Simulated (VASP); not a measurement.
# SrCl2 with PBE + D3(BJ): from relaxation to properties

What structure does SrCl2 take at this level, and what are its properties? The steps: full relaxation (PBE + D3(BJ)), single point with fields (PBE + D3(BJ)), band structure (PBE + D3(BJ)), density of states (PBE + D3(BJ)), core levels (PBE + D3(BJ)) and field gradients at the nuclei (PBE + D3(BJ)). The start is a cell from a database of measured crystal structures.

Method: PBE with D3(BJ); plane waves and PAW (Sr_sv, Cl), in VASP 6.6.1.

Most raw output is cut from this account.

## 1. The structure

Before any relaxation, the start is as follows. The structure is cubic, space group Fm-3m (No. 225). The conventional cell has a = 6.977 Å, b = 6.977 Å, c = 6.977 Å, α = 90.00°, β = 90.00°, γ = 90.00°. Nearest to Sr lie 8 Cl at 3.02 Å. Nearest to Cl lie 4 Sr at 3.02 Å. Farther neighbours and most contacts between anions are not listed.

Structure file:

```xyz
3
Lattice="0.0000 3.4884 3.4884 3.4884 0.0000 3.4884 3.4884 3.4884 0.0000" Properties=species:S:1:pos:R:3 pbc="T T T"
Sr    0.0000    0.0000    0.0000
Cl    5.2325    5.2325    5.2325
Cl    1.7442    1.7442    1.7442
```

## 2. Full relaxation (PBE + D3(BJ))

Properties are meant for the cell that this level of theory prefers, so cell and atoms are relaxed first (ISIF = 3) until forces and stress are small; EDIFFG sets the threshold. PBE, the usual starting point, adds the gradient of the density. A dispersion term adds the long-range attraction that semilocal functionals lack. D3 with Becke-Johnson damping keeps a finite attraction at short range.

Input file INCAR:

```
SYSTEM = SrCl2
PREC = Accurate
ENCUT = 400
EDIFF = 1E-06
NELM = 100
ISMEAR = 0
SIGMA = 0.05
LREAL = .FALSE.
ALGO = Normal
GGA = PE
IVDW = 12
LORBIT = 11
LWAVE = .FALSE.
LCHARG = .FALSE.
IBRION = 2
NSW = 60
ISIF = 3
EDIFFG = -0.01
```

Input file POSCAR:

```
SrCl2
1.0
    0.0000000000      3.4883500000      3.4883500000
    3.4883500000      0.0000000000      3.4883500000
    3.4883500000      3.4883500000      0.0000000000
Sr Cl
1 2
Direct
    0.0000000000      0.0000000000      0.0000000000
    0.7500000000      0.7500000000      0.7500000000
    0.2500000000      0.2500000000      0.2500000000
```

Input file KPOINTS:

```
Automatic mesh
0
Gamma
6 6 6
0 0 0
```

PAW data sets: Sr_sv and Cl (PBE family, release 64).

Launch:

```console
$ mpirun -np 1 vasp_std
```

The job ended after 18 s (1 MPI rank of Intel Xeon Platinum 8375C at 2.90GHz (Ice Lake), shared host; peak memory 0.19 GiB).

The gap is read on the k-mesh alone, so it is an upper bound where the band edges lie off the mesh. The run keeps the 48 symmetry operations of its start, so it cannot find a distortion of lower symmetry.

Relaxation path:

| step | energy less that of the first step (eV) | largest force (eV/Å) | pressure (GPa) | volume (Å³) |
| --- | --- | --- | --- | --- |
| 1 | 0.0000 | 0.0000 | -0.24 | 84.90 |
| 2 | -0.0004 | 0.0000 | -0.01 | 84.37 |

| conventional cell, symmetrised | before | after | change |
| --- | --- | --- | --- |
| a (Å) | 6.977 | 6.962 | -0.2 % |
| b (Å) | 6.977 | 6.962 | -0.2 % |
| c (Å) | 6.977 | 6.962 | -0.2 % |
| volume (Å³/atom) | 28.30 | 28.12 | -0.6 % |

Final coordinates:

```xyz
3
Lattice="0.0000 3.4812 3.4812 3.4812 0.0000 3.4812 3.4812 3.4812 0.0000" Properties=species:S:1:pos:R:3 pbc="T T T"
Sr    0.0000    0.0000    0.0000
Cl    5.2218    5.2218    5.2218
Cl    1.7406    1.7406    1.7406
```

This step gave:

- electrons: 24
- bands: 16
- irreducible k-points: 16
- symmetry operations: 48
- free energy (TOTEN): -13.44 eV
- Fermi energy: 0.4427 eV
- pressure: -0.01249 GPa
- metallic: no
- valence top at k: 0.5, 0.5, 0
- conduction bottom at k: 0, 0, 0
- least direct gap at k: 0.5, 0.5, 0
- SCF cycles over all ionic steps: 21
- gap on the k-mesh: 5.359 eV
- least direct gap on the k-mesh: 5.501 eV

It ends with forces that vanish by symmetry and a pressure of -0.01 GPa. The volume lies -0.6 % from that of the database's start, which holds the thermal and zero-point expansion of its experiment.

## 3. Single point with fields (PBE + D3(BJ))

The relaxed cell gets a fresh self-consistent run, on a basis set for its own volume, to fix the density and to check the remaining stress.

INCAR: that of step 2 with these lines changed.

```diff
@@ -13,6 +13,5 @@
 LWAVE = .FALSE.
-LCHARG = .FALSE.
-IBRION = 2
-NSW = 60
-ISIF = 3
-EDIFFG = -0.01
+LCHARG = .TRUE.
+ISIF = 2
+LELF = .TRUE.
+LVHAR = .TRUE.
```

Input file POSCAR:

```
SrCl2
1.0
    0.0000000000      3.4811735938      3.4811735938
    3.4811735938      0.0000000000      3.4811735938
    3.4811735938      3.4811735938      0.0000000000
Sr Cl
1 2
Direct
    0.0000000000      0.0000000000      0.0000000000
    0.7500000000      0.7500000000      0.7500000000
    0.2500000000      0.2500000000      0.2500000000
```

KPOINTS is that of step 2.

Launch:

```console
$ mpirun -np 1 vasp_std
```

It took 13 s on 1 MPI rank; peak memory 0.18 GiB.

This step gave:

- SCF cycles: 14
- pressure: -0.01731 GPa

Valence electrons inside each PAW sphere by angular momentum. Sphere charges, by row:

| atom | s (e) | p (e) | d (e) | tot (e) |
| --- | --- | --- | --- | --- |
| Sr1 | 1.997 | 5.769 | 0.155 | 7.92 |
| Cl2 | 1.592 | 3.584 | 0 | 5.176 |
| Cl3 | 1.592 | 3.584 | 0 | 5.176 |

Electrostatic potential energy in the ac plane of a cell with a along [110], b along [-110] and c along [001] of the cube at fractional y = 0.000, with atoms of Sr and Cl within 0.2 Å of it. With pseudopotentials it is smooth inside the atoms' cores, unlike the true potential.

Ten even steps from '0' (-80 eV) to '9' (6 eV), each cell a mean:
```
6678999999987666789999999876
7789999999987777899999999877
8899986679998888999866799988
9999951038999999999510389999
9999830017999999998300179999
9999951038999999999510389999
9999986679999999999866799999
9999999999999999999999999999
9999999999999999999999999999
9999999999999999999999999999
9999999999999999999999999999
9999998899999999999988999999
9999973258999999999732589999
9999840017999999998400179999
9999840017999999998400179999
8899973258999888999732589998
7889998899998778899988999987
6788999999987667889999999876
6678999999987666789999999876
```
Columns run along a (9.8 Å; values clipped at the 3rd and 97th percentile), rows up along c (7.0 Å), edges of the conventional cell, whose origin can differ from the input's. Atoms in or near the plane, at fractional coordinates: Sr at (0.00, 0.00), Sr at (0.50, 0.00), Cl at (0.25, 0.75), Cl at (0.75, 0.75), Cl at (0.25, 0.25), Cl at (0.75, 0.25).

ELF in the ac plane of a cell with a along [110], b along [-110] and c along [001] of the cube at fractional y = 0.000, with atoms of Sr and Cl within 0.2 Å of it. It is the smooth field of the valence electrons, not physical close to the nuclei.

Ten even steps from '_' (0.00) to '@' (0.87), each cell a mean:
```
##%%%%--__..::::::....**@@####%%%%--__..::::::....**@@##
@@@@**..::**%%%%##++..==%%@@@@@@**..::**%%%%##++..==%%@@
##++::::##@@@@@@@@%%==..==####++::::##@@@@@@@@%%==..==##
..____++@@@@%%%%@@@@##::__....____++@@@@%%%%@@@@##::__..
____::**@@@@**==%%@@%%==________::**@@@@**==%%@@%%==____
____::**@@@@%%##@@@@%%==________::**@@@@%%##@@@@%%==____
____..++%%@@@@@@@@@@**--________..++%%@@@@@@@@@@**--____
______::++##%%%%%%**==..__________::++##%%%%%%**==..____
________..::----::..________________..::----::..________
____________....________________________....____________
______..--==++++++==::____________..--==++++++==::______
____..==##%%@@@@@@%%++::________..==##%%@@@@@@%%++::____
____..**%%@@@@@@@@@@##--________..**%%@@@@@@@@@@##--____
____::**@@@@##**%%@@%%==________::**@@@@##**%%@@%%==____
____..**@@@@**++%%@@%%--________..**@@@@**++%%@@%%--____
==::..--%%@@@@@@@@@@**....--==::..--%%@@@@@@@@@@**....--
@@##==..++%%@@@@@@##::::**%%@@##==..++%%@@@@@@##::::**%%
%%@@##::..==++**++::..++@@%%%%@@##::..==++**++::..++@@%%
**%%@@==____....____..##@@##**%%@@==____....____..##@@##
```
Columns run along a (9.8 Å), rows up along c (7.0 Å), edges of the conventional cell, whose origin can differ from the input's. Atoms in or near the plane, at fractional coordinates: Sr at (0.00, 0.00), Sr at (0.50, 0.00), Cl at (0.25, 0.75), Cl at (0.75, 0.75), Cl at (0.25, 0.25), Cl at (0.75, 0.25).

Valence density in the ac plane of a cell with a along [110], b along [-110] and c along [001] of the cube at fractional y = 0.000, with atoms of Sr and Cl within 0.2 Å of it. It is the smooth field of the valence electrons, not physical close to the nuclei.

Ten even steps from '0' (0.0 e/Å³) to '9' (3.2 e/Å³), each cell a mean:
```
9730000000015997300000000159
6410001100002564100011000025
1100023321000111000233210001
0000144442000000001444420000
0000243143100000002431431000
0000144442000000001444420000
0000023321000000000233210000
0000001100000000000011000000
0000000000000000000000000000
0000000000000000000000000000
0000000000000000000000000000
0000012210000000000122100000
0000134431000000001344310000
0000143243000000001432430000
0000243243100000002432431000
0000134442000000001344420000
3200012210001332000122100013
8620000000014786200000000147
9830000000026998300000000269
```
Columns run along a (9.8 Å), rows up along c (7.0 Å), edges of the conventional cell, whose origin can differ from the input's. Atoms in or near the plane, at fractional coordinates: Sr at (0.00, 0.00), Sr at (0.50, 0.00), Cl at (0.25, 0.75), Cl at (0.75, 0.75), Cl at (0.25, 0.25), Cl at (0.75, 0.25).

In this run the pressure is -0.02 GPa, small enough to go on.

## 4. Band structure (PBE + D3(BJ))

Levels along the symmetry lines show where the bands peak and cross; KPOINTS_OPT computes them in the converged potential.

INCAR: that of step 3 with these lines changed.

```diff
@@ -13,5 +13,2 @@
 LWAVE = .FALSE.
-LCHARG = .TRUE.
-ISIF = 2
-LELF = .TRUE.
-LVHAR = .TRUE.
+LCHARG = .FALSE.
```

POSCAR is that of step 3.

KPOINTS is that of step 3.

Input file KPOINTS_OPT:

```
Line mode
16
Line-mode
Reciprocal
  0.00000000   0.00000000   0.00000000 GAMMA
  0.50000000   0.00000000   0.50000000 X

  0.50000000   0.00000000   0.50000000 X
  0.50000000   0.25000000   0.75000000 W

  0.50000000   0.25000000   0.75000000 W
  0.37500000   0.37500000   0.75000000 K

  0.37500000   0.37500000   0.75000000 K
  0.00000000   0.00000000   0.00000000 GAMMA

  0.00000000   0.00000000   0.00000000 GAMMA
  0.50000000   0.50000000   0.50000000 L

  0.50000000   0.50000000   0.50000000 L
  0.62500000   0.25000000   0.62500000 U

  0.62500000   0.25000000   0.62500000 U
  0.50000000   0.25000000   0.75000000 W

  0.50000000   0.25000000   0.75000000 W
  0.50000000   0.50000000   0.50000000 L

  0.50000000   0.50000000   0.50000000 L
  0.37500000   0.37500000   0.75000000 K

  0.62500000   0.25000000   0.62500000 U
  0.50000000   0.00000000   0.50000000 X
```

Launch:

```console
$ mpirun -np 1 vasp_std
```

It took 69 s on 1 MPI rank; peak memory 0.2 GiB.

Numbers from this step:

| Property | Result |
| --- | --- |
| least gap on mesh and path | 5.359 eV |
| least direct gap on mesh and path | 5.501 eV |

Electronic bands along the path, in eV, zero at the valence-band top; v1 is the highest filled band, c1 the lowest empty one:

```
          point     v4     v3     v2     v1    c1    c2
              Γ  -2.15  -0.34  -0.34  -0.34  5.36  6.09
0.47 of the way  -1.62  -1.32  -0.33  -0.33  6.08  6.59
              X  -1.89  -0.41  -0.41   0.00  5.50  7.05
0.53 of the way  -1.68  -0.70  -0.37  -0.05  5.82  7.09
              W  -1.22  -1.22  -0.32  -0.10  6.23  7.01
0.47 of the way  -1.49  -0.95  -0.38  -0.11  6.09  7.17
              K  -1.73  -0.72  -0.54  -0.11  5.95  7.14
0.47 of the way  -1.41  -1.37  -1.04  -0.30  6.36  6.69
              Γ  -2.15  -0.34  -0.34  -0.34  5.36  6.09
0.53 of the way  -1.74  -0.98  -0.68  -0.68  6.52  6.52
              L  -1.51  -1.33  -1.06  -1.06  6.72  6.72
0.53 of the way  -1.62  -0.96  -0.80  -0.50  6.31  6.96
              U  -1.73  -0.72  -0.54  -0.11  5.95  7.14
0.53 of the way  -1.49  -0.95  -0.38  -0.11  6.09  7.17
              W  -1.22  -1.22  -0.32  -0.10  6.23  7.01
0.53 of the way  -1.43  -1.16  -0.61  -0.57  6.34  6.91
              L  -1.51  -1.33  -1.06  -1.06  6.72  6.72
0.47 of the way  -1.61  -0.98  -0.87  -0.58  6.37  6.91
              K  -1.73  -0.72  -0.54  -0.11  5.95  7.14
      jump to U  -1.73  -0.72  -0.54  -0.11  5.95  7.14
0.53 of the way  -1.86  -0.48  -0.44  -0.02  5.63  7.07
              X  -1.89  -0.41  -0.41   0.00  5.50  7.05
```

Of the projections kept (Sr, Cl), the largest for each band there; the rest of the weight can lie on other orbitals:

```csv
point,v4,v3,v2,v1,c1,c2
Γ,Cl 0.93,Cl 0.99,Cl 0.99,Cl 0.99,Cl 0.60,Sr 1.00
X,Cl 0.95,Cl 0.96,Cl 0.96,Cl 1.00,Sr 0.91,Sr 0.88
W,Cl 0.96,Cl 0.96,Cl 0.96,Cl 1.00,Sr 0.76,Sr 1.00
K,Cl 0.95,Cl 0.96,Cl 0.97,Cl 0.99,Sr 0.84,Sr 0.88
Γ,Cl 0.93,Cl 0.99,Cl 0.99,Cl 0.99,Cl 0.60,Sr 1.00
L,Cl 0.96,Cl 0.97,Cl 0.97,Cl 0.97,Sr 0.97,Sr 0.97
```

The path finds the gap of the mesh within 0.02 eV, so the mesh comes close to both band edges.

## 5. Density of states (PBE + D3(BJ))

Here the states are counted by energy and projected on the atoms. The mesh is finer than in the run before.

INCAR: that of step 4 with these lines changed.

```diff
@@ -5,3 +5,3 @@
 NELM = 100
-ISMEAR = 0
+ISMEAR = -5
 SIGMA = 0.05
@@ -14 +14,2 @@
 LCHARG = .FALSE.
+NEDOS = 2001
```

POSCAR is that of step 4.

Input file KPOINTS:

```
Automatic mesh
0
Gamma
8 8 8
0 0 0
```

Launch:

```console
$ mpirun -np 1 vasp_std
```

Wall time 22 s (1 MPI rank); peak memory 0.19 GiB.

Numbers from this step:

```
irreducible k-points : 29
Fermi energy         : 0.2021 eV
pressure             : -0.01726 GPa
```

The density of states has structure finer than the step of the table below, so its rows give means over 0.5 eV, whole bins alone (the curve runs from -12.0 to 7.20 eV). Peaks (eV: height): total -2.07: 10.4, -1.98: 10.8, -0.41: 12.2, 6.25: 5.71, 7.11: 7.91; Cl p -1.98: 5.90, -0.41: 8.18; Sr d 6.25: 1.68, 7.11: 3.29.

States under -12.0 eV and over 7.2 eV are left out. Density of states against energy, zero at the valence-band top; means over each step; values in states/eV/cell:

| energy (eV) | total | Cl p | Sr d |
| --- | --- | --- | --- |
| -3.5 | 0 | 0 | 0 |
| -3.0 | 0.00973 | 0.00475 | 7.3e-5 |
| -2.5 | 1.53 | 0.775 | 0.00927 |
| -2.0 | 6.98 | 3.79 | 0.106 |
| -1.5 | 3.74 | 2.13 | 0.0558 |
| -1.0 | 4.52 | 2.78 | 0.0485 |
| -0.5 | 6.45 | 4.27 | 0.0740 |
| 0.0 | 0.766 | 0.534 | 0.00476 |
| 0.5 | 0 | 0 | 0 |
| 1.0 | 0 | 0 | 0 |
| 1.5 | 0 | 0 | 0 |
| 2.0 | 0 | 0 | 0 |
| 2.5 | 0 | 0 | 0 |
| 3.0 | 0 | 0 | 0 |
| 3.5 | 0 | 0 | 0 |
| 4.0 | 0 | 0 | 0 |
| 4.5 | 0 | 0 | 0 |
| 5.0 | 0 | 0 | 0 |
| 5.5 | 0.182 | 0.00602 | 0.0339 |
| 6.0 | 2.29 | 0.102 | 0.592 |
| 6.5 | 3.09 | 0.107 | 1.01 |

The gap on this mesh is 5.36 eV. In the top eV of the valence band the largest shares in the PAW spheres are Cl p 66 %. The rest lies in smaller channels or between the spheres.

## 6. Core levels (PBE + D3(BJ))

Core levels shift with the potential at each site, so they tell like atoms on unlike sites apart.

INCAR: that of step 5 with these lines changed.

```diff
@@ -5,3 +5,3 @@
 NELM = 100
-ISMEAR = -5
+ISMEAR = 0
 SIGMA = 0.05
@@ -14,2 +14,2 @@
 LCHARG = .FALSE.
-NEDOS = 2001
+ICORELEVEL = 1
```

POSCAR is that of step 5.

Input file KPOINTS:

```
Automatic mesh
0
Gamma
6 6 6
0 0 0
```

Launch:

```console
$ mpirun -np 1 vasp_std
```

Elapsed: 13 s, on 1 MPI rank; peak memory 0.18 GiB.

These are scalar-relativistic Kohn-Sham levels of the ground state, with no core hole, so they are not binding energies.

Numbers from this step:

* irreducible k-points: 16
* Fermi energy: 0.4427 eV
* pressure: -0.01731 GPa

Kohn-Sham core levels, initial state. Core levels, by row:

| atom | shell | level below the valence-band top (eV) |
| --- | --- | --- |
| Sr1 | 1s | 15927 |
| Sr1 | 2s | 2150 |
| Sr1 | 2p | 1909 |
| Sr1 | 3s | 325.8 |
| Sr1 | 3p | 248.2 |
| Sr1 | 3d | 120.1 |
| Cl2 | 1s | 2742 |
| Cl2 | 2s | 243.8 |
| Cl2 | 2p | 182.7 |
| Cl3 | 1s | 2742 |
| Cl3 | 2s | 243.8 |
| Cl3 | 2p | 182.7 |

Atoms of one element give levels within 0.1 eV of each other.

## 7. Field gradients at the nuclei (PBE + D3(BJ))

Field gradients probe how far the charge around each nucleus departs from cubic symmetry; LASPH keeps the non-spherical terms inside the spheres.

INCAR: that of step 6 with these lines changed.

```diff
@@ -3,3 +3,3 @@
 ENCUT = 400
-EDIFF = 1E-06
+EDIFF = 1E-07
 NELM = 100
@@ -14,2 +14,3 @@
 LCHARG = .FALSE.
-ICORELEVEL = 1
+LEFG = .TRUE.
+LASPH = .TRUE.
```

POSCAR is that of step 6.

KPOINTS is that of step 6.

Launch:

```console
$ mpirun -np 1 vasp_std
```

The job ended after 14 s (1 MPI rank; peak memory 0.18 GiB).

Numbers from this step:

| Item | Value |
| --- | --- |
| SCF cycles | 15 |
| Fermi energy | 0.4426 eV |
| pressure | -0.01555 GPa |

Electric field gradients, by row:

| atom | Vxx (V/Å²) | Vyy (V/Å²) | Vzz (V/Å²) | asymmetry |
| --- | --- | --- | --- | --- |
| Sr1 | 0 | 0 | 0 | - |
| Cl2 | 0.001 | 0.001 | -0.001 | - |
| Cl3 | 0.001 | 0.001 | -0.001 | - |

All gradients vanish within the noise.

The run ends at a pressure of -0.02 GPa.

## 8. Summary of results

```json
{
 "relaxed volume": "28.12 Å³/atom",
 "relaxed conventional cell a, b, c": "6.962, 6.962, 6.962 Å",
 "space group after relaxing, within 0.02 Å": "Fm-3m (No. 225)",
 "band gap": "5.36 eV, indirect (least direct gap of that run 5.50 eV)",
 "gap among the points of the DOS mesh alone, an upper bound": "5.36 eV",
 "shallowest level of the frozen cores": "Sr1 3d, 120.1 eV deep",
 "largest field gradient Vzz": "zero within the noise on all sites"
}
```

What this shows: With PBE + D3(BJ), SrCl2 relaxes to 28.12 Å³/atom in space group Fm-3m (held by the symmetry of the run) and has an indirect gap of 5.36 eV. Against the listed cell the volume lies -0.6 %. Band structure (PBE + D3(BJ)): On this path the gap is indirect, 5.36 eV, with the valence top at X and the conduction bottom at Γ. The least direct gap is 5.50 eV. Semilocal functionals usually underestimate gaps. Spin-orbit coupling is left out; it would split some degenerate bands. No search among competing phases was made, and a listed structure need not be the one stable at ambient conditions. All values are for a static lattice at zero temperature.

[Lines on the potential files, build, host, timing and source positions are cut from VASP's logs without a mark.]

[Logs are printed without paths, hosts, clocks, repeated set-up lines and the standing remarks that a program may print on its own settings, such as how far it seeks lower states.]

[Hosts, paths, dates, database ids (printed as entryN), source tags and the programs' standing remarks are cut or masked in the printed files.]

[A measured line is paired with the nearest computed mode of its activity, which favours agreement.]

[In band tables of VASP the shares of atoms and orbitals are scaled to a sum of 1 inside the atoms' spheres.]
